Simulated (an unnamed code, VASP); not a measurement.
# Cross-check of WSe2 between VASP and the unnamed code

One calculation is typed for both programs; each brings its own data sets. How far apart do they land? Of the first pair: The structure shown is the start of the unnamed-code relaxation below; VASP solves that cell, so the two are compared at the walk's first step.

Calculated with the unnamed code; plane waves, with VASP 6.6.1 beside it; PBE.

## 1. Set-up

The cell holds 6 atoms: 4 Se and 2 W. Its edges and angles: a = 3.290 Å, b = 3.290 Å, c = 25.831 Å, α = 90.0°, β = 90.0°, γ = 120.0°. It derives from WSe2. Vacuum lies along c.

Structure file:

```cif
data_structure
_symmetry_space_group_name_H-M 'P 1'
_symmetry_Int_Tables_number 1
_cell_length_a 3.2900
_cell_length_b 3.2900
_cell_length_c 25.8313
_cell_angle_alpha 90.000
_cell_angle_beta 90.000
_cell_angle_gamma 120.000
_cell_volume 242.14
loop_
_atom_site_label
_atom_site_type_symbol
_atom_site_fract_x
_atom_site_fract_y
_atom_site_fract_z
_atom_site_occupancy
Se1 Se 0.33333 0.66667 0.69030 1
Se2 Se 0.33333 0.66667 0.56075 1
Se3 Se 0.66667 0.33333 0.43925 1
Se4 Se 0.66667 0.33333 0.30970 1
W5 W 0.66667 0.33333 0.62553 1
W6 W 0.33333 0.66667 0.37447 1
```

## 2. The unnamed code: relaxation, PBE

The unnamed code runs on its default PAW (the set named soft_2) files.

The two programs are compared at the cell with which this relaxation starts, whose forces are those of its first step.

input.yaml

```yaml
crystal:
  lattice:
    - [3.29, 0.0, 0.0]
    - [-1.645, 2.849223578, 0.0]
    - [0.0, 0.0, 25.83126]
  atoms:
    - { symbol: Se, position: [0.333333333, 0.666666667, 0.690297725] }
    - { symbol: W, position: [0.666666667, 0.333333333, 0.625526204] }
    - { symbol: Se, position: [0.333333333, 0.666666667, 0.560754683] }
    - { symbol: Se, position: [0.666666667, 0.333333333, 0.439245317] }
    - { symbol: W, position: [0.333333333, 0.666666667, 0.374473796] }
    - { symbol: Se, position: [0.666666667, 0.333333333, 0.309702275] }
kpoints:
  mp_grid: { grid: [12, 12, 1] }
scf:
  occupations: { method: fermi_dirac, width: 0.02 }
  n_extra_bands: 8
hamiltonian:
  xc: pbe
  pseudopotentials: { kind: paw }
output:
  forces: true
  write_potential: true
  volumetric_format: []
relax:
  f_tol: 0.01
  max_steps: 40
  cell: { fix: [c, alpha, beta] }
```

Started as:

```console
dft run input.yaml --threads 4 --pin off --max-ram 8192MiB --backend cpu --events-out ev --progress --plain --runs-dir out
```

Numbers of over 12 decimals in the logs are rounded to 6 here.

Log:

```text
scf.n_extra_bands = 8 over 46 filled bands (N_el = 92.0): the run solves 54 bands
Engine: dft, x86_64-unknown-linux-gnu
Pseudopotentials: kind: paw
Pseudopotential: Se, paw, valence charge 16, recommended cutoff 420 eV (normal), Se.paw
Pseudopotential: W, paw, valence charge 14, recommended cutoff 420 eV (normal), W.paw
Functional definition: PBE
  parameter kappa = 0.804
  parameter beta = 0.066725
  exchange = pbe_x(kappa = kappa, mu = beta*pi^2/3)
  correlation = pbe_c(beta = beta)
Crystal: 6 atoms, lattice volume = 242.141 Å³
Basis set: ecut = 420 eV, 4827 PW (Γ), exchange–correlation on 48×48×360 points (8 copies of the dense FFT grid, shifted against one another)
Bands: 54, of which v1, the nominal top of the filled ones, is band 46 counted from 1 (45 counted from 0)
Symmetry: 12 space group operations
Space group: P-3m1 (ITA 164), of the structure as read, at distance tolerance 6.2e-5 Å
k-points: 19 of 144
Non-local potential: Se, projectors of the file, l = 0: 2, l = 1: 2, l = 2: 3, l = 3: 1
Non-local potential: W, projectors of the file, l = 0: 3, l = 1: 2, l = 2: 2, l = 3: 1
PAW form: soft (Blöchl's): semilocal exchange-correlation on the pseudo side does not see the compensation charge
PAW one-centre angular grid: Se, 590 points (default); XC on 64 Gauss nodes
PAW one-centre angular grid: W, 590 points (default); XC on 64 Gauss nodes
Initial density: superposition of atomic densities (neutral atoms: chi_scale 0, normalization atom), corrected by the library's trained network
Initial wavefunctions: pseudopotential atomic-orbital guess
Functional: x = pbe(κ = 0.804, μ = 0.219515), c = pbe(β = 0.066725)
SCF iter   1: F=—  HF=-42649.245928 eV  |F-HF|=—  |Δ(HF+E_count)|=         —  Δρ=3.35e-3  dr2=5.36e-2  ethr=1.77e-3  ⟨swp⟩=9.7  Hψ=4190  notcnv=0
preconditioner: auto → Resta (q_TF=auto, 2.322 Å⁻¹)  ε∞=3.9  [insulator: Δε(μ)=1.328 eV  Ē_g=8.349 eV  σ=0.020 eV  W_gap=1.00  n_scr=48 (ndim 8)  ℏωp=14.3 eV  f_vac=0.499  D(μ)=0.00/eV (n_scr^D=0)  ε∞_Penn≈3.9  vacuum switching on, ρ_ref=5.1e-3 e/Å³]
SCF iter   2: F=—  HF=-42649.250349 eV  |F-HF|=—  |Δ(HF+E_count)|=   4.42e-3  Δρ=2.00e-3  dr2=2.26e-2  ethr=5.83e-5  ⟨swp⟩=3.0  Hψ=1695  notcnv=0  defer=47
SCF iter   3: F=—  HF=-42649.250379 eV  |F-HF|=—  |Δ(HF+E_count)|=   3.01e-5  Δρ=1.36e-3  dr2=1.62e-3  ethr=2.46e-5  ⟨swp⟩=2.1  Hψ=1263  notcnv=0  defer=47
SCF iter   4: F=—  HF=-42649.252879 eV  |F-HF|=—  |Δ(HF+E_count)|=   2.50e-3  Δρ=2.01e-4  dr2=1.10e-4  ethr=1.76e-6  ⟨swp⟩=3.4  Hψ=1861  notcnv=0  defer=47
SCF iter   5: F=—  HF=-42649.252923 eV  |F-HF|=—  |Δ(HF+E_count)|=   4.45e-5  Δρ=5.49e-5  dr2=1.33e-5  ethr=1.20e-7  ⟨swp⟩=2.2  Hψ=1387  notcnv=0  defer=47
SCF iter   6: F=—  HF=-42649.252807 eV  |F-HF|=—  |Δ(HF+E_count)|=   1.17e-4  Δρ=2.68e-5  dr2=2.84e-6  ethr=1.45e-8  ⟨swp⟩=2.0  Hψ=1806  notcnv=0  defer=47
SCF iter   7: F=—  HF=-42649.252808 eV  |F-HF|=—  |Δ(HF+E_count)|=   1.17e-6  Δρ=7.90e-6  dr2=4.69e-7  ethr=3.09e-9  ⟨swp⟩=2.1  Hψ=1253  notcnv=0  defer=47
SCF iter   8: F=-42649.252808 eV  HF=-42649.252808 eV  |F-HF|=2.77e-8  |Δ(HF+E_count)|=   1.36e-7  Δρ=2.27e-6  dr2=3.17e-8  ethr=1.09e-10  ⟨swp⟩=11.1  Hψ=7645  notcnv=0
SCF 1 converged in 8 iterations: F = -42649.252808 eV  dr2 = 3.17e-8
  greatest PAW one-centre occupation: 1.000 electrons in one spin orbital (limit 2), on the Se atom at site 3 (counted from 0), in its partial waves of l = 2
relax step   1: F+E_penalty+E_count = -42649.25280785 eV  Δ(F+E_penalty+E_count) = +0.000e0 eV  max|allowed force component| = 2.853e-1 eV/Å  Δτ_max = 0.0000 Å  P = +1.643 GPa  Ω = 242.141 Å³  fix = [c, alpha, beta]  reactions: c +1.720 GPa  (8 SCF iters, dr2 threshold 1.00e-7 eV, accepted)
[...]
relax step   9: F+E_penalty+E_count = -42649.32376279 eV  Δ(F+E_penalty+E_count) = -3.409e-5 eV  max|allowed force component| = 4.320e-4 eV/Å  Δτ_max = 0.0258 Å  P = +0.001 GPa  Ω = 246.646 Å³  energy of the carried Pulay correction = -4.106e-4 eV  fix = [c, alpha, beta]  reactions: c +0.000 GPa  (10 SCF iters, accepted)
[...]
relax step  10: F+E_penalty+E_count = -42649.32414955 eV  Δ(F+E_penalty+E_count) = -3.868e-4 eV  max|allowed force component| = 4.314e-4 eV/Å  Δτ_max = 0.0000 Å  P = +0.000 GPa  Ω = 246.646 Å³  fix = [c, alpha, beta]  reactions: c -0.000 GPa  stress off target by 1.78e-4 GPa on what of the cell is left free  SCF on the basis re-selected at this cell (its energy is not comparable with the rows above)  (8 SCF iters)
basis re-selected at this cell: Δ(F+E_penalty+E_count) = -3.868e-4 eV, ΔP = -0.001 GPa vs the last step (what re-selecting the basis moved, of the pressure what is left beyond the Pulay correction that the steps carried, after the strain that the cell walked since its last selection, with what the two solves' SCF thresholds leave and, on support functions, any second-order correction that the steps lacked; it is no m [...]
SCF converged after 8 iterations
Free energy (F): -42649.324150 eV
Harris-Foulkes:  -42649.324150 eV  (|F-HF|=4.74e-9)
Internal energy: -42649.324150 eV  (E = F + TS)
E sigma→0 (E₀):  -42649.324150 eV
Fermi energy:    4.432342 eV
--- Per-component energies (eV) ---
  E_band       = -2507.541542
  E_kinetic    = 1375.190976
  E_local      = -85358.089465  (includes V_loc(G=0)·N_el)
  E_nonlocal   = -2379.739034
  E_hartree    = 42051.169315
  E_xc         = -951.234043
  E_vxc        = -871.060405  (∫ρ·V_xc dr)
  E_paw        = -24771.198932  (= ΣΔE_a)
  E_vpaw       = 623.820896  (= ΣTr[D̂ρ^β])
  E_aug_tail   = -0.002485  (compensation charges beyond the density's cutoff)
  E_ewald      = 27384.579518
  E_smearing   = -0.000000  (= −TS)
  E_closure    = -0.000000  (closes the sum)
  Σ components = -42649.324150   (vs F -42649.324150, Δ=0.00e0)
--- Forces (eV/Å), atoms counted from 1 ---
  atom   1  Se     0.00000000     0.00000000    -0.00041211
  atom   2  W     -0.00000000    -0.00000000     0.00043143
  atom   3  Se     0.00000000     0.00000000     0.00024087
  atom   4  Se     0.00000000    -0.00000000    -0.00024087
  atom   5  W      0.00000000     0.00000000    -0.00043143
  atom   6  Se     0.00000000    -0.00000000     0.00041211
  max |Σ_I F_I| component: 4.63e-18 eV/Å
--- Stress (GPa, compression-positive) ---
        0.000178      -0.000000       0.000000
       -0.000000       0.000178      -0.000000
        0.000000      -0.000000      -0.000163
  P = ⅓ Tr σ = 0.0001 GPa (0.001 kbar)
--- Band table (eV; the first three rows and the last of 19) ---
  k-point 0: bands = [... 42 lower, 2.4265, 2.4265, 3.2397, 3.4743, 6.5541, 6.5541, 6.5568, 6.5568, ... 4 higher]
  k-point 1: bands = [... 42 lower, 2.4288, 2.5154, 3.2217, 3.4185, 6.2497, 6.3141, 6.3195, 6.3777, ... 4 higher]
  k-point 2: bands = [... 42 lower, 2.2622, 2.4122, 3.0797, 3.1791, 5.6497, 5.8472, 6.1096, 6.2251, ... 4 higher]
  k-point 18: bands = [... 42 lower, 1.3273, 1.3273, 3.6469, 3.6691, 5.2083, 5.2083, 6.4016, 6.5575, ... 4 higher]
--- Relaxed structure (9 steps of the walk, 9 accepted, 1 SCFs on fresh bases) ---
  F+E_penalty+E_count = -42649.32414955 eV   max|allowed force component| = 4.314e-4 eV/Å   (the final SCF, on the basis selected at the relaxed cell)
  cell:  # Å, volume = 246.6464 Å³
    - [3.320468, 0, 0]
    - [-1.660234, 2.875609, 0]
    - [0, 0, 25.83126]
  atoms:
    - { symbol: Se, position: [0.333333, 0.666667, 0.712199] }
    - { symbol: W, position: [0.666667, 0.333333, 0.647232] }
    - { symbol: Se, position: [0.333333, 0.666667, 0.582258] }
    - { symbol: Se, position: [0.666667, 0.333333, 0.417742] }
    - { symbol: W, position: [0.333333, 0.666667, 0.352768] }
    - { symbol: Se, position: [0.666667, 0.333333, 0.287801] }
```

Elapsed: 21 s, on 4 threads of Intel Xeon 6975P-C (Granite Rapids), shared host; peak memory 0.83 GiB.

## 3. VASP: single point, PBE, start cell, pair 1

The same cell, functional, mesh and smearing now go to VASP, with its own data sets.

Lines of VASP's logs that name or quote its potential files are left out.

INCAR

```
SYSTEM = WSe2
PREC = Accurate
ENCUT = 520
EDIFF = 1E-06
NELM = 120
ISMEAR = -1
SIGMA = 0.02
LREAL = .FALSE.
ALGO = Normal
GGA = PE
NBANDS = 24
LASPH = .TRUE.
LORBIT = 11
LWAVE = .FALSE.
LCHARG = .FALSE.
ISIF = 2
GGA_COMPAT = .FALSE.
EFERMI = MIDGAP
KPAR = 2
```

POSCAR

```
WSe2
1.0
    3.2900000000      0.0000000000      0.0000000000
   -1.6450000000      2.8492240000      0.0000000000
    0.0000000000      0.0000000000     25.8312600000
Se W
4 2
Direct
    0.3333332163      0.6666664327      0.6902977245
    0.3333332163      0.6666664327      0.5607546825
    0.6666666082      0.3333332163      0.4392453175
    0.6666666082      0.3333332163      0.3097022755
    0.6666666082      0.3333332163      0.6255262035
    0.3333332163      0.6666664327      0.3744737965
```

KPOINTS

```
Automatic mesh
0
Gamma
12 12 1
0 0 0
```

The projector-augmented-wave data sets are Se and W (PBE family, release 64).

Started as:

```console
mpirun -np 2 vasp_std
```

Log:

```text
[banner, memory and clock lines left out]
running    2 mpi-ranks, on    1 nodes
 distrk:  each k-point on    1 cores,    2 groups
 distr:  one band on    1 cores,    1 groups

 POSCAR found type information on POSCAR SeW
 POSCAR found :  2 types and       6 ions
 LDA part: xc-table for (Slater+PW92), standard interpolation
 POSCAR, INCAR and KPOINTS ok, starting setup
 FFT: planning ... GRIDC
 FFT: planning ... GRID_SOFT
 FFT: planning ... GRID
 WAVECAR not read
 entering main loop
       N       E                     dE             d eps       ncg     rms          rms(c)
DAV:   1     0.249362651307E+03    0.24936E+03   -0.13702E+04   912   0.119E+03
DAV:   2    -0.194364917119E+02   -0.26880E+03   -0.26259E+03  1408   0.237E+02
DAV:   3    -0.447062797569E+02   -0.25270E+02   -0.25092E+02  1200   0.782E+01
DAV:   4    -0.453199172346E+02   -0.61364E+00   -0.61070E+00  1280   0.141E+01
DAV:   5    -0.453375826156E+02   -0.17665E-01   -0.17653E-01  1192   0.214E+00    0.312E+01
DAV:   6    -0.437430157473E+02    0.15946E+01   -0.81391E+00  1344   0.136E+01    0.122E+01
DAV:   7    -0.434993697961E+02    0.24365E+00   -0.43849E+00  1240   0.106E+01    0.767E+00
DAV:   8    -0.432963250388E+02    0.20304E+00   -0.64708E-01  1288   0.486E+00    0.691E-01
DAV:   9    -0.432945051018E+02    0.18199E-02   -0.71433E-02  1264   0.138E+00    0.341E-01
DAV:  10    -0.432929827470E+02    0.15224E-02   -0.80847E-03  1280   0.512E-01    0.254E-01
DAV:  11    -0.432928031919E+02    0.17956E-03   -0.93415E-04  1152   0.177E-01    0.107E-01
DAV:  12    -0.432926159535E+02    0.18724E-03   -0.63546E-04  1192   0.127E-01    0.321E-02
DAV:  13    -0.432926491458E+02   -0.33192E-04   -0.87375E-05  1264   0.455E-02    0.163E-02
DAV:  14    -0.432927606909E+02   -0.11155E-03   -0.30081E-05  1144   0.241E-02    0.169E-02
DAV:  15    -0.432928323907E+02   -0.71700E-04   -0.11903E-05  1080   0.133E-02    0.856E-03
DAV:  16    -0.432928715679E+02   -0.39177E-04   -0.70875E-06  1064   0.992E-03    0.441E-03
DAV:  17    -0.432928798922E+02   -0.83242E-05   -0.32351E-06   944   0.577E-03    0.325E-03
DAV:  18    -0.432928956990E+02   -0.15807E-04   -0.24353E-06   864   0.459E-03    0.209E-03
DAV:  19    -0.432929104290E+02   -0.14730E-04   -0.48585E-07   800   0.253E-03    0.161E-03
DAV:  20    -0.432929237159E+02   -0.13287E-04   -0.89434E-07   864   0.258E-03    0.808E-04
DAV:  21    -0.432929288828E+02   -0.51669E-05   -0.31550E-07   776   0.165E-03    0.127E-03
DAV:  22    -0.432929295558E+02   -0.67302E-06   -0.37547E-08   632   0.566E-04
   1 F= -.43292930E+02 E0= -.43292930E+02  d E =-.147986E-15
```

Hardware: 2 MPI ranks of Intel Xeon Platinum 8488C (Sapphire Rapids), shared host.

From OUTCAR (step 3):

```text
ion  position               nearest neighbor table
   1  0.333  0.667  0.690-   5 2.53   5 2.53   5 2.53
   2  0.333  0.667  0.561-   5 2.53   5 2.53   5 2.53
   3  0.667  0.333  0.439-   6 2.53   6 2.53   6 2.53
   4  0.667  0.333  0.310-   6 2.53   6 2.53   6 2.53
   5  0.667  0.333  0.626-   1 2.53   2 2.53   1 2.53   2 2.53   1 2.53   2 2.53
   6  0.333  0.667  0.374-   4 2.53   3 2.53   4 2.53   3 2.53   4 2.53   3 2.53

  LATTYP: Found a hexagonal cell.
 ALAT       =     3.2900000000
 C/A-ratio  =     7.8514468085

 Subroutine GETGRP returns: Found 12 space group operations
 (whereof 12 operations were pure point group operations)

The static configuration has the point symmetry D_3d.

 Found     19 irreducible k-points:

   k-points           NKPTS =     19   k-points in BZ     NKDIM =     19   number of bands    NBANDS=     24

   dimension x,y,z NGX =    24 NGY =   24 NGZ =  192
   dimension x,y,z NGXF=    48 NGYF=   48 NGZF=  384

   ENCUT  =  520.0 eV  38.22 Ry    6.18 a.u.   6.12  6.12 48.03*2*pi/ulx,y,z

   NELECT =      36.0000    total number of electrons

 k-points in reciprocal lattice and weights: Automatic mesh
   0.00000000  0.00000000  0.00000000       0.007
   0.08333333  0.00000000  0.00000000       0.042
   0.16666667  0.00000000  0.00000000       0.042
   0.25000000  0.00000000  0.00000000       0.042
   0.33333333  0.00000000  0.00000000       0.042
   0.41666667  0.00000000  0.00000000       0.042
   0.50000000  0.00000000  0.00000000       0.021
   0.08333333  0.08333333  0.00000000       0.042
   0.16666667  0.08333333  0.00000000       0.083
[...]
0.33333333  0.25000000  0.00000000       0.083
   0.33333333  0.33333333  0.00000000       0.014

 average (electrostatic) potential at core
       1 -58.2698       2 -58.2873       3 -58.2873       4 -58.2698       5 -45.7475
       6 -45.7475

 E-fermi :   0.7747

 k-point     1 :       0.0000    0.0000    0.0000
  band No.  band energies     occupation
    ...
     14      -1.2509      2.00000
     15      -1.2237      2.00000
     16      -1.2237      2.00000
     17      -0.5661      2.00000
     18       0.0995      2.00000
     19       2.9416      0.00000
     20       2.9416      0.00000
     21       2.9784      0.00000
     22       2.9784      0.00000
     23       3.1000      0.00000
    ...

 k-point     2 :       0.0833    0.0000    0.0000
  band No.  band energies     occupation
    ...
     14      -1.3999      2.00000
     15      -1.2622      2.00000
     16      -1.0799      2.00000
     17      -0.5682      2.00000
     18      -0.0180      2.00000
     19       2.6969      0.00000
     20       2.7240      0.00000
     21       2.7323      0.00000
     22       2.8174      0.00000
     23       2.9282      0.00000
    ...

 k-point     3 :       0.1667    0.0000    0.0000
  band No.  band energies     occupation
    ...
     14      -1.8126      2.00000
     15      -1.4845      2.00000
     16      -1.1490      2.00000
     17      -0.6738      2.00000
     18      -0.4265      2.00000
     19       2.0210      0.00000
     20       2.2945      0.00000
     21       2.4998      0.00000
     22       2.6178      0.00000
     23       2.7549      0.00000
    ...

  Total        2.1018433      2.1018439      2.2872186     -0.0000000      0.0000000      0.0000000
  in kB       13.9073005     13.9073046     15.1338758     -0.0000000      0.0000000      0.0000000
  external PRESSURE =      14.3161603 kB  Pullay stress =       0.0000000 kB

  energy-cutoff  :      520.00
  volume of cell :      242.14
      direct lattice vectors                 reciprocal lattice vectors
     3.290000000  0.000000000  0.000000000     0.303951368  0.175486378  0.000000000
    -1.645000000  2.849224000  0.000000000     0.000000000  0.350972756  0.000000000
     0.000000000  0.000000000 25.831260000     0.000000000  0.000000000  0.038712784

 POSITION                                       TOTAL-FORCE (eV/Angst)
 -----------------------------------------------------------------------------------
     -0.00000      1.89948     17.83126        -0.000000     -0.000000      0.241920
     -0.00000      1.89948     14.48500         0.000000     -0.000000     -0.130176
      1.64500      0.94974     11.34626        -0.000000      0.000000      0.130176
      1.64500      0.94974      8.00000         0.000000      0.000000     -0.241920
      1.64500      0.94974     16.15813         0.000000      0.000000      0.051932
     -0.00000      1.89948      9.67313         0.000000     -0.000000     -0.051932
 -----------------------------------------------------------------------------------
    total drift:                                0.000000      0.000738      0.000000

  FREE ENERGIE OF THE ION-ELECTRON SYSTEM (eV)
  ---------------------------------------------------
  free  energy   TOTEN  =       -43.2929295558 eV

  energy  without entropy=      -43.2929295558  energy(sigma->0) =      -43.29292956

 total charge
# of ion       s       p       d       tot
------------------------------------------
    1        1.474   2.354   0.069   3.897
    2        1.476   2.352   0.070   3.899
    3        1.476   2.352   0.070   3.899
    4        1.474   2.354   0.069   3.897
    5        0.539   0.624   4.187   5.350
    6        0.539   0.624   4.187   5.350
--------------------------------------------------
tot          6.979  10.661   8.652  26.292

[... 3 further parts left out ...]
```

This run has no spin polarisation, so a moment on W, if there is one, isn't seen. The data set W keeps the semicore shell frozen, which is cheaper and a little less accurate.

(Continued in part 2 of 2.)

[Lines on the potential files, build, host, timing and source positions are cut from VASP's logs without a mark.]

[Logs are printed without paths, hosts, clocks, repeated set-up lines and the standing remarks that a program may print on its own settings, such as how far it seeks lower states.]

[Hosts, paths, dates, database ids (printed as entryN), source tags and the programs' standing remarks are cut or masked in the printed files.]

[VASP runs that did not converge can be left out without a line of their own.]
